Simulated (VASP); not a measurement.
# Ta2O5 (C2) in VASP: single point with PBEsol

Aim: the single point of Ta2O5 with PBEsol.

Program: VASP 6.6.1. These are calculated values, not measurements. Logs are shortened: lines on timing, memory, paths and dates and some standing lists are left out, and cuts for length are marked.

### Step 1. The cell of the first run

The structure is monoclinic, space group C2 (No. 5). The conventional cell has a = 8.837 Å, b = 6.654 Å, c = 6.110 Å, α = 90.00°, β = 133.12°, γ = 90.00°. Ta (site symmetry 1) has 5 O at 1.87 to 2.08 Å within 2.5 Å. Within 2.6 Å of O (site symmetry 2) lie 2 Ta at 1.93 Å. Within 2.5 Å of O (site symmetry 1) lie 2 Ta at 1.90 to 1.94 Å. Within 2.6 Å of O (site symmetry 1) lie 2 Ta at 1.87 to 2.08 Å and 1 O at 2.52 Å.

### Step 2. Single point, PBEsol

Input file INCAR:

```
SYSTEM = Ta2O5
ALGO = Normal ; EDIFF = 1E-6
ENCUT = 600 ; GGA = PS
GGA_COMPAT = .False. ; ISIF = 2
ISMEAR = 0 ; LASPH = .True.
LCHARG = .False. ; LREAL = .False.
LWAVE = .False. ; NBANDS = 35
NELM = 120 ; PREC = Accurate
SIGMA = 0.1
```

Input file KPOINTS:

```
k-points
0
Gamma
  4 4 4
  0 0 0
```

Input file POSCAR:

```
Ta2O5
1.0
    4.4186220000     -3.3267620000      0.0000000000
    4.4186220000      3.3267620000      0.0000000000
   -4.1758940000      0.0000000000      4.4597330000
Ta O
2 5
Direct
    0.2319330000      0.2052660000      0.1190880000
    0.7947340000      0.7680670000      0.8809120000
    0.5431400000      0.4568600000      0.5000000000
    0.4972170000      0.9831630000      0.9688890000
    0.9179230000      0.8927860000      0.7263110000
    0.1072140000      0.0820770000      0.2736890000
    0.0168370000      0.5027830000      0.0311110000
```

Potentials or basis: VASP PAW PBE potentials, release 64 (Ta_pv, O).

Command:

```console
cat potpaw_PBE.64/Ta_pv/POTCAR potpaw_PBE.64/O/POTCAR > POTCAR
mpirun -np 1 vasp_std > vasp.out
```

OUTCAR:

```text
SYSTEM = Ta2O5
   EDIFF = 1E-6
   ENCUT = 600
   GGA = PS
   ISIF = 2
   ISMEAR = 0
   LASPH = .True.
   LREAL = .False.
   NELM = 120
   PREC = Accurate

 ion  position               nearest neighbor table
   1  0.232  0.205  0.119-   6 1.87   7 1.90   3 1.93   4 1.94   5 2.08   2 3.06
   2  0.795  0.768  0.881-   5 1.87   4 1.90   3 1.93   7 1.94   6 2.08   1 3.06
   3  0.543  0.457  0.500-   1 1.93   2 1.93
   4  0.497  0.983  0.969-   2 1.90   1 1.94
   5  0.918  0.893  0.726-   2 1.87   1 2.08
   6  0.107  0.082  0.274-   1 1.87   2 2.08
   7  0.017  0.503  0.031-   1 1.90   2 1.94

  LATTYP: Found a base centered monoclinic cell.
 ALAT       =     8.8372440000
 B/A-ratio  =     0.7528958123
 C/A-ratio  =     0.6913476572
 COS(beta)  =    -0.6834962315

  Lattice vectors:

 A1 = (   4.4186220000,  -3.3267620000,   0.0000000000)
 A2 = (   4.4186220000,   3.3267620000,   0.0000000000)
 A3 = (  -4.1758940000,   0.0000000000,   4.4597330000)

Analysis of symmetry for initial positions (statically):
=====================================================================
 Subroutine PRICEL returns:
 Original cell was already a primitive cell.

 Routine SETGRP: Setting up the symmetry group for a
 base centered monoclinic supercell.

 Subroutine GETGRP returns: Found  2 space group operations
 (whereof  2 operations were pure point group operations)
 out of a pool of  4 trial point group operations.

The static configuration has the point symmetry C_2 .

Analysis of symmetry for dynamics (positions and initial velocities):
=====================================================================
 Subroutine PRICEL returns:
 Original cell was already a primitive cell.

 Routine SETGRP: Setting up the symmetry group for a
 base centered monoclinic supercell.

 Subroutine GETGRP returns: Found  2 space group operations
 (whereof  2 operations were pure point group operations)
 out of a pool of  4 trial point group operations.

The dynamic configuration has the point symmetry C_2 .

 Subroutine INISYM returns: Found  2 space group operations
 (whereof  2 operations are pure point group operations),
 and found     1 'primitive' translations

----------------------------------------------------------------------------------------

                                     Primitive cell

  volume of cell :     131.1135

  direct lattice vectors                    reciprocal lattice vectors
[... 101 lines left out ...]
   NFREE  =      0    steps in history (QN), initial steepest desc. (CG)
   ISIF   =      2    stress and relaxation
   ISYM   =      2    0-nonsym 1-usesym 2-fastsym
   POTIM  = 0.5000    time-step for ionic-motion
   TEBEG  =    0.0;   TEEND  =   0.0 temperature during run
   PSTRESS=    0.0 pullay stress
   NELECT =      52.0000    total number of electrons
   NUPDOWN=      -1.0000    fix difference up-down
   EMIN   =  10.00;   EMAX   =-10.00  energy-range for DOS
   EFERMI =   0.00;   METHOD = LEGACY
   ISMEAR =     0;   SIGMA  =   0.10  broadening in eV -4-tet -1-fermi 0-gaus
   EFERMI_NEDOS =   21; number of points for ismear=-14 and -15
   IALGO  =     38    algorithm
   IMIX   =      4    mixing-type and parameters
     AMIX     =   0.40;   BMIX     =  1.00
     AMIX_MAG =   1.60;   BMIX_MAG =  1.00
  volume/ion in A,a.u.               =      18.73       126.40
  Fermi-wavevector in a.u.,A,eV,Ry     =   1.202800  2.272963 19.683932  1.446728
  Thomas-Fermi vector in A             =   2.338571
   LORBIT       =      0    0 simple, 1 ext, 2 COOP (PROOUT), +10 PAW based schemes
   GGA     = PS    functional components
   LHFCALC =     F    Hartree Fock is set to
   AEXX    =    0.0000 exact exchange contribution
   IVDW    =     0    specifies the selected vdW correction
   LEPSILON=     F    determine dielectric tensor
   LRPA    =     F    only Hartree local field effects (RPA)
 non-spin polarized calculation
 Gauss-broadening in eV      SIGMA  =   0.10
  energy-cutoff  :      600.00
  volume of cell :      131.11
 maximum number of plane-waves:      4398
 NGX is ok and might be reduce to    48
   NGX = 23   NGY = 23   NGZ = 25

 number of electron      52.0000000 magnetization

 Free energy of the ion-electron system (eV)
  ---------------------------------------------------
  ext. energy  EPLUGINS =         0.00000000
  ---------------------------------------------------
  free energy    TOTEN  =       -70.15940727 eV

  energy without entropy =      -70.15940727  energy(sigma->0) =      -70.15940727

 E-fermi :  -1.1928     XC(G=0):  -8.3374

 val. band max:       -1.6623876931   @ k =   0.0000   0.0000   0.0000
 cond. band min:       1.5791669583   @ k =   0.5000   0.5000   0.5000
 fundamental gap:      3.2415546514
 Fermi energy:        -1.1927532991

 k-point     1 :       0.0000    0.0000    0.0000
  band No.  band energies     occupation
      1     -35.5891      2.00000
      2     -35.4917      2.00000
      3     -35.4003      2.00000
      4     -35.3963      2.00000
      5     -35.3438      2.00000
      6     -35.1797      2.00000
[... 901 lines left out ...]
     34       6.0606      0.00000
     35       6.4344      0.00000

------------------------ aborting loop because EDIFF is reached ----------------------------------------

  FORCE on cell =-STRESS in cart. coord.  units (eV):
  Direction    XX          YY          ZZ          XY          YZ          ZX
  --------------------------------------------------------------------------------------
  -------------------------------------------------------------------------------------
  Total       -3.4683578     -2.7447454     -3.0392640      0.0000000      0.0000000     -0.5949387
  in kB      -42.3825454    -33.5401663    -37.1391168      0.0000000      0.0000000     -7.2700165
  external PRESSURE =     -37.6872762 kB  Pullay stress =       0.0000000 kB

 VOLUME and BASIS-vectors are now :
 -----------------------------------------------------------------------------
  energy-cutoff  :      600.00
  volume of cell :      131.11
      direct lattice vectors                 reciprocal lattice vectors
     4.418622000 -3.326762000  0.000000000     0.113157450 -0.150296294  0.105955562
     4.418622000  3.326762000  0.000000000     0.113157450  0.150296294  0.105955562
    -4.175894000  0.000000000  4.459733000     0.000000000  0.000000000  0.224228670

 POSITION                                       TOTAL-FORCE (eV/Angst)
 -----------------------------------------------------------------------------------
      1.43452     -0.08871      0.53110        -0.107331     -0.008168     -0.000850
      3.22683     -0.08871      3.92863         0.107331     -0.008168      0.000850
      2.33067     -0.28703      2.22987        -0.000000      0.179806      0.000000
      2.49526      1.61663      4.32099        -0.029117     -0.067114      0.117726
      4.96784     -0.08362      3.23915        -0.162869     -0.014620      0.372819
     -0.30649     -0.08362      1.22058         0.162869     -0.014620     -0.372819
      2.16609      1.61663      0.13875         0.029117     -0.067114     -0.117726
 -----------------------------------------------------------------------------------
    total drift:                                0.000000     -0.000105     -0.000000

  FREE ENERGIE OF THE ION-ELECTRON SYSTEM (eV)
  ---------------------------------------------------
  free  energy   TOTEN  =       -70.1594072679 eV

  energy  without entropy=      -70.1594072679  energy(sigma->0) =      -70.15940727
```

OSZICAR:

```text
N       E                     dE             d eps       ncg     rms          rms(c)
DAV:   1     0.481326631399E+03    0.48133E+03   -0.30437E+04  1680   0.157E+03
DAV:   2    -0.494329933934E+02   -0.53076E+03   -0.51693E+03  2129   0.406E+02
DAV:   3    -0.832578625378E+02   -0.33825E+02   -0.33654E+02  1873   0.105E+02
DAV:   4    -0.837838917829E+02   -0.52603E+00   -0.52453E+00  2168   0.143E+01
DAV:   5    -0.837920848122E+02   -0.81930E-02   -0.81889E-02  2031   0.176E+00    0.496E+01
DAV:   6    -0.707661817929E+02    0.13026E+02   -0.65971E+01  1961   0.496E+01    0.183E+01
DAV:   7    -0.702981696198E+02    0.46801E+00   -0.51054E+00  1953   0.134E+01    0.136E+01
DAV:   8    -0.701747310352E+02    0.12344E+00   -0.65195E-01  2095   0.666E+00    0.321E+00
DAV:   9    -0.701569132319E+02    0.17818E-01   -0.52507E-02  1974   0.182E+00    0.455E-01
DAV:  10    -0.701580293503E+02   -0.11161E-02   -0.83747E-03  2010   0.582E-01    0.184E-01
DAV:  11    -0.701589805586E+02   -0.95121E-03   -0.12129E-03  2016   0.209E-01    0.456E-02
DAV:  12    -0.701593346098E+02   -0.35405E-03   -0.25785E-04  2017   0.106E-01    0.186E-02
DAV:  13    -0.701593938467E+02   -0.59237E-04   -0.47901E-05  2052   0.468E-02    0.981E-03
DAV:  14    -0.701594041744E+02   -0.10328E-04   -0.14360E-05  1958   0.228E-02    0.525E-03
DAV:  15    -0.701594068392E+02   -0.26648E-05   -0.31006E-06  1761   0.130E-02    0.251E-03
DAV:  16    -0.701594072679E+02   -0.42870E-06   -0.76618E-07  1296   0.671E-03
   1 F= -.70159407E+02 E0= -.70159407E+02  d E =-.377041E-12
```

stdout:

```text
POSCAR found type information on POSCAR TaO
 POSCAR found :  2 types and       7 ions
 scaLAPACK will be used
 -----------------------------------------------------------------------------
|                                                                             |
|                                                                             |
|     You enforced a specific xc type in the INCAR file but a different       |
|     I HOPE YOU KNOW WHAT YOU ARE DOING!                                     |
|                                                                             |
 -----------------------------------------------------------------------------

 LDA part: xc-table for (Slater+PW92), standard interpolation
 POSCAR, INCAR and KPOINTS ok, starting setup
 FFT: planning ... GRIDC
 FFT: planning ... GRID_SOFT
 FFT: planning ... GRID
 WAVECAR not read
 entering main loop
```

Run time: 4.9 min. Hardware: 1 thread of AMD EPYC 7R13, shared host; peak memory 0.36 GiB.

What came out:

```
Free energy            : -70.1594 eV
Pressure               : -3.8 GPa
Largest force          : 0.407 eV/Å
Band gap on the k mesh : 3.24 eV (least direct gap 3.38 eV)
```

Forces in eV/Å, atoms in the order of the input:
```
Ta  -0.107 -0.008 -0.001
Ta   0.107 -0.008  0.001
O    0.000  0.180  0.000
O   -0.029 -0.067  0.118
O   -0.163 -0.015  0.373
O    0.163 -0.015 -0.373
O    0.029 -0.067 -0.118
```

Levels at points of the mesh, in eV from the valence-band top:
```csv
k point,band 22,band 23,band 24,band 25,band 26,band 27,band 28,band 29,band 30,band 31
"(0.00, 0.00, 0.00)",-0.80,-0.75,-0.63,-0.03,0.00,3.57,3.59,4.96,5.14,5.37
"(0.50, 0.00, 0.00)",-1.17,-1.01,-0.59,-0.50,-0.22,3.75,4.84,5.09,5.56,6.29
"(0.50, 0.50, 0.00)",-1.79,-1.29,-1.07,-0.16,-0.03,4.58,4.86,5.20,5.40,5.62
"(0.00, 0.00, 0.50)",-1.08,-0.86,-0.82,-0.58,-0.42,4.01,4.57,4.83,5.24,5.77
"(0.50, 0.00, 0.50)",-1.61,-0.91,-0.51,-0.28,-0.04,3.91,4.99,5.21,6.06,6.26
"(0.50, 0.50, 0.50)",-1.37,-0.87,-0.40,-0.19,-0.14,3.24,4.00,5.16,5.22,5.83
```

Caveat: the cell stands under tension; the PAW data sets were made with another functional, which shifts forces and pressure a little; spin-orbit coupling is left out, which moves the levels of the heavy elements.
